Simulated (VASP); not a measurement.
## SnSe2 (1T layered): computed properties

Method: LDA (Ceperley-Alder, Perdew-Zunger), VASP's LDA PAW potentials (set 64) (plane waves; VASP).

```json
{
  "space_group": "P-3m1 (164)",
  "cell": "a = 3.8075 Å, b = 3.8075 Å, c = 5.8836 Å, α = 90.00°, β = 90.00°, γ = 120.00°",
  "volume_per_atom": "24.62 Å³/atom",
  "band gap (over mesh and band path)": "0.26 eV",
  "smallest direct gap (over mesh and band path)": "0.65 eV",
  "band_edge_character_without_spin_orbit_coupling": "indirect, K-Γ at 0.78 to L-M at 0.33",
  "band_gap_with_spin_orbit_coupling": "0.31 eV",
  "density": "6.22 g/cm³",
  "optical Γ-point spectrum": "128 (×2), 145 (×2), 180, 241 cm⁻¹"
}
```

Space group P-3m1 (No. 164); a = 3.8075 Å, b = 3.8075 Å, c = 5.8836 Å, α = 90.00°, β = 90.00°, γ = 120.00°

```json
[
 {"atom": "Sn", "site": "1a", "symmetry": "-3m.", "x": "0.0000", "y": "0.0000", "z": "0.0000"},
 {"atom": "Se", "site": "2d", "symmetry": "3m.", "x": "0.3333", "y": "0.6667", "z": "0.2681"}
]
```

Measured: gap 0.98 eV (computed value off by -0.72 eV), c 6.140 Å (computed value off by -4.2 %), as given by Joseph M. Gonzalez et al., Physical Review B (2016), arXiv:1609.04381. The calculation is for a static lattice, while the measured c holds thermal and zero-point effects, which are part of the difference.  The path is coarsely sampled, so an indirect gap can come out somewhat too large. The gaps with and without spin-orbit coupling were read at different points of the path, so their small difference isn't a reliable measure of the spin-orbit shift.  Unless said otherwise, spin-orbit coupling is left out, though it shifts the bands of the heavy elements here.

The compound is SnSe2 in the 1T layered structure. It was relaxed first. Symmetry was kept, so distortions that lower it aren't found.
